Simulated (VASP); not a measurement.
# Shielding tensors and field gradients of PNF2, part 5 of 5

Wanted: the shieldings and field gradients at the nuclei of PNF2. The cell has space group Cmc2_1. The start is a cell from a database of measured crystal structures.

VASP 6.6.1, plane waves and PAW; the level of theory is named at each step.

So far. Step 2 (Ground state): The cell has a gap of 5.99 eV on this mesh and a pressure of +23.5 GPa, which holds the misfit of the given cell and coordinates with this functional, and any error of cutoff, mesh and data sets. Forces of up to 5.0 eV/Å remain in these settings, so the given coordinates are far from this level's minimum.

## 4. Another functional, PAW release PBE 64 (continued)

Level of this step: chemical shifts by linear response (GIPAW), PBEsol; plane waves and PAW (P, F, N) (VASP).

Parts of OUTCAR (step 4):

```text
 Found     39 irreducible k-points:

   NELECT =      48.0000    total number of electrons

  Total       18.8727490     16.8768280     20.7066641      0.0000000      0.0000000      0.0000000
  in kB      266.1567106    238.0088360    292.0198642      0.0000000      0.0000000      0.0000000
  external PRESSURE =     265.3951369 kB  Pullay stress =       0.0000000 kB

 POSITION                                       TOTAL-FORCE (eV/Angst)
 -----------------------------------------------------------------------------------
      4.34500     -1.99598      2.43000         0.000000     -2.017709     -1.559774
      4.34500      1.99598      0.00000         0.000000      2.017709     -1.559774
      5.43125     -1.08138      2.09952         4.334098      2.950638     -1.090813
      3.25875      1.08138      4.52952        -4.334098     -2.950638     -1.090813
      3.25875     -1.08138      2.09952        -4.334098      2.950638     -1.090813
      5.43125      1.08138      4.52952         4.334098     -2.950638     -1.090813
      4.34500      2.23270      1.44342         0.000000     -0.703294      3.741401
      4.34500     -2.23270      3.87342         0.000000      0.703294      3.741401
 -----------------------------------------------------------------------------------
    total drift:                               -0.000001     -0.000000     -0.000956

 Electric field gradients after diagonalization (V/A^2)
 (convention: |V_zz| > |V_xx| > |V_yy|)
----------------------------------------------------------------------
 ion       V_xx      V_yy      V_zz     asymmetry (V_yy - V_xx)/ V_zz
----------------------------------------------------------------------
   1      70.945    18.511   -89.456       0.586
   2      70.945    18.511   -89.456       0.586
   3     -68.234   -64.602   132.836       0.027
   4     -68.234   -64.602   132.836       0.027
   5     -68.234   -64.602   132.836       0.027
   6     -68.234   -64.602   132.836       0.027
   7     -22.309   -19.147    41.456       0.076
   8     -22.309   -19.147    41.456       0.076
----------------------------------------------------------------------

  ORBITAL MAGNETIC SUSCEPTIBILITY, excluding core contribution
 -------------------------------------------------------------
  Approximate magnetic susceptibility, pGv (10^-6 cm^3/mole)
     1        -50.625060          0.000000          0.000000
     2          0.000000        -51.041544          0.000000
     3          0.000000          0.000000        -52.722071
 -------------------------------------------------------------
  Approximate magnetic susceptibility, vGv (10^-6 cm^3/mole)
     1        -46.453844          0.000000          0.000000
     2          0.000000        -47.542176          0.000000
     3          0.000000          0.000000        -50.289061

  BDIR labels direction of applied magnetic field (i.e. B0)
  For BDIR==1, B0 along x-axis, etc.
  Induced field listed along cartesian directions for each BDIR
 ------------------------------------------------------------------------------------------
                 EXCLUDING G=0 CONTRIBUTION              INCLUDING G=0 CONTRIBUTION
 ------------------------------------------------------------------------------------------
  ion  BDIR            X           Y           Z                X           Y           Z
          (   iso_shield        span        skew ) (   iso_shield        span        skew )
 ------------------------------------------------------------------------------------------
    1     1     288.3348      0.0000      0.0000         295.0669      0.0000      0.0000
          2       0.0000    285.8391    -13.0517           0.0000    292.6222    -13.0517
          3       0.0000     44.1454    425.8906           0.0000     44.1454    432.8794
          (     333.3549    143.4616      0.9414 ) (     340.1895    143.6625      0.9423 )

    2     1     288.3348      0.0000      0.0000         295.0669      0.0000      0.0000
          2       0.0000    285.8391     13.0517           0.0000    292.6222     13.0517
          3       0.0000    -44.1454    425.8906           0.0000    -44.1454    432.8794
          (     333.3549    143.4616      0.9414 ) (     340.1895    143.6625      0.9423 )

    3     1     240.7415     42.7912    -16.9312         247.4735     42.7912    -16.9312
          2      56.3758    254.0375    -12.7849          56.3758    260.8205    -12.7849
          3     -21.4681    -20.6890    201.6595         -21.4681    -20.6890    208.6483
          (     232.1461    110.7505      0.8748 ) (     238.9808    110.6353      0.8755 )

    4     1     240.7415     42.7912     16.9312         247.4735     42.7912     16.9312
          2      56.3758    254.0375     12.7849          56.3758    260.8205     12.7849
          3      21.4681     20.6890    201.6595          21.4681     20.6890    208.6483
          (     232.1461    110.7505      0.8748 ) (     238.9808    110.6353      0.8755 )

    5     1     240.7415    -42.7912     16.9312         247.4735    -42.7912     16.9312
          2     -56.3758    254.0375    -12.7849         -56.3758    260.8205    -12.7849
          3      21.4681    -20.6890    201.6595          21.4681    -20.6890    208.6483
          (     232.1461    110.7505      0.8748 ) (     238.9808    110.6353      0.8755 )

    6     1     240.7415    -42.7912    -16.9312         247.4735    -42.7912    -16.9312
          2     -56.3758    254.0375     12.7849         -56.3758    260.8205     12.7849
          3     -21.4681     20.6890    201.6595         -21.4681     20.6890    208.6483
          (     232.1461    110.7505      0.8748 ) (     238.9808    110.6353      0.8755 )

    7     1     161.9650      0.0000      0.0000         168.6971      0.0000      0.0000
          2       0.0000    154.4740      4.3106           0.0000    161.2571      4.3106
          3       0.0000     18.9273    208.1058           0.0000     18.9273    215.0947
          (     174.8483     58.4497      0.6612 ) (     181.6829     58.6386      0.6644 )

    8     1     161.9650      0.0000      0.0000         168.6971      0.0000      0.0000
          2       0.0000    154.4740     -4.3106           0.0000    161.2571     -4.3106
          3       0.0000    -18.9273    208.1058           0.0000    -18.9273    215.0947
          (     174.8483     58.4497      0.6612 ) (     181.6829     58.6386      0.6644 )
 ------------------------------------------------------------------------------------------

[... 10 parts as in an earlier step ...]

[... 1 further part left out ...]
```

The PAW data sets were made with PBE, which is usual practice but a small mismatch for other functionals.

Numbers from this step:

| Quantity | Value |
| --- | --- |
| free energy (TOTEN) | -49.32 eV |
| Fermi energy | -0.1456 eV |
| pressure | 26.54 GPa |
| gap on the k-mesh | 6.288 eV |
| least direct gap on the k-mesh | 6.288 eV |

Valence and core; the G = 0 term is that of a spherical sample. NMR shielding, by row:

| atom | isotropic shielding (ppm) | span (ppm) | skew | isotropic shielding without the G = 0 term (ppm) |
| --- | --- | --- | --- | --- |
| P1 | 340.2 | 143.7 | 0.9423 | 333.4 |
| P2 | 340.2 | 143.7 | 0.9423 | 333.4 |
| F3 | 239 | 110.6 | 0.8755 | 232.1 |
| F4 | 239 | 110.6 | 0.8755 | 232.1 |
| F5 | 239 | 110.6 | 0.8755 | 232.1 |
| F6 | 239 | 110.6 | 0.8755 | 232.1 |
| N7 | 181.7 | 58.64 | 0.6644 | 174.8 |
| N8 | 181.7 | 58.64 | 0.6644 | 174.8 |

Ordered as |Vzz| ≥ |Vxx| ≥ |Vyy|, the program's way. Electric field gradients, by row:

| atom | Vxx (V/Å²) | Vyy (V/Å²) | Vzz (V/Å²) | asymmetry |
| --- | --- | --- | --- | --- |
| P1 | 70.94 | 18.51 | -89.46 | 0.586 |
| P2 | 70.94 | 18.51 | -89.46 | 0.586 |
| F3 | -68.23 | -64.6 | 132.8 | 0.027 |
| F4 | -68.23 | -64.6 | 132.8 | 0.027 |
| F5 | -68.23 | -64.6 | 132.8 | 0.027 |
| F6 | -68.23 | -64.6 | 132.8 | 0.027 |
| N7 | -22.31 | -19.15 | 41.46 | 0.076 |
| N8 | -22.31 | -19.15 | 41.46 | 0.076 |

Against the first shielding run the largest change is +19.8 ppm, on P1.

## 5. Summary

This step: chemical shifts by linear response (GIPAW), LDA, PBEsol; plane waves and PAW (VASP 6.6.1).

No new run; the numbers come from the runs before.

Isotropic shieldings. Cost is wall time times ranks on a shared host. Shieldings by setting:

| run | ENCUT (eV) | k mesh | P1, Wyckoff letter a (ppm) | F3, Wyckoff letter b (ppm) | N7, Wyckoff letter a (ppm) | cost (core minutes) |
| --- | --- | --- | --- | --- | --- | --- |
| first shielding run | 560 | 6x6x4 | 320.4 | 230.7 | 174.9 | 38.14 |
| another functional | 560 | 6x6x4 | 340.2 | 239 | 181.7 | 42.54 |

## 6. Summary of results

```
P, isotropic shielding : 320.4 ppm
F, isotropic shielding : 230.7 ppm
N, isotropic shielding : 174.9 ppm
```

In words: At LDA, in the first shielding run, the isotropic shieldings are P 320.4 ppm; F 230.7 ppm; N 174.9 ppm. In the first shielding run the widest tensor is that of P1, with a span (largest less smallest principal value) of 149 ppm. The largest field gradient of that run is Vzz = 132 V/Å² at F3. Against the first shielding run, the one with another functional moves the shieldings by at most 20 ppm. Shifts were not obtained, since a shift is the shielding of a reference compound, computed alike, less these values. The G = 0 term is the part set by the sample's shape, taken here for a sphere. No finer mesh was run, so convergence in it isn't shown. VASP's guide advises NLSPLINE for shieldings, which this input doesn't set; the effect wasn't tested. Where the functional isn't the one that the data sets were made with, the shieldings hold that mismatch too. The cell has space group Cmc2_1. The given cell is kept, although it stands at +21.8 GPa at LDA and ENCUT = 560 eV, which holds the mismatch of the given cell with this functional, any error of the entry itself and any basis-set error. The atoms weren't relaxed and carry forces of up to 4.7 eV/Å at LDA in the first shielding run, so the numbers belong to the given coordinates, and a relaxation would change them. So large a force or stress means that the given cell is far from the equilibrium of this level, whether by faulty coordinates, another magnetic state or phase, or the functional; the values can't be taken for those of the compound at rest.

Measured cost of this study's runs, whether or not they are used above (VASP, PNF2, 8 atoms), all on 4 MPI ranks of Intel Xeon 6975P-C (Granite Rapids), shared host:

| run | level | k-mesh | cutoff | wall time |
| --- | --- | --- | --- | --- |
| SCF | LDA | 4×4×4 | 520 eV | 15 s |
| NMR shieldings and field gradients | LDA | 6×6×4 | 560 eV | 9.5 min |
| NMR shieldings and field gradients | PBEsol | 6×6×4 | 560 eV | 11 min |

[Lines on the potential files, build, host, timing and source positions are cut from VASP's logs without a mark.]

[Logs are printed without paths, hosts, clocks, repeated set-up lines and the standing remarks that a program may print on its own settings, such as how far it seeks lower states.]

[Hosts, paths, dates, database ids (printed as entryN), source tags and the programs' standing remarks are cut or masked in the printed files.]
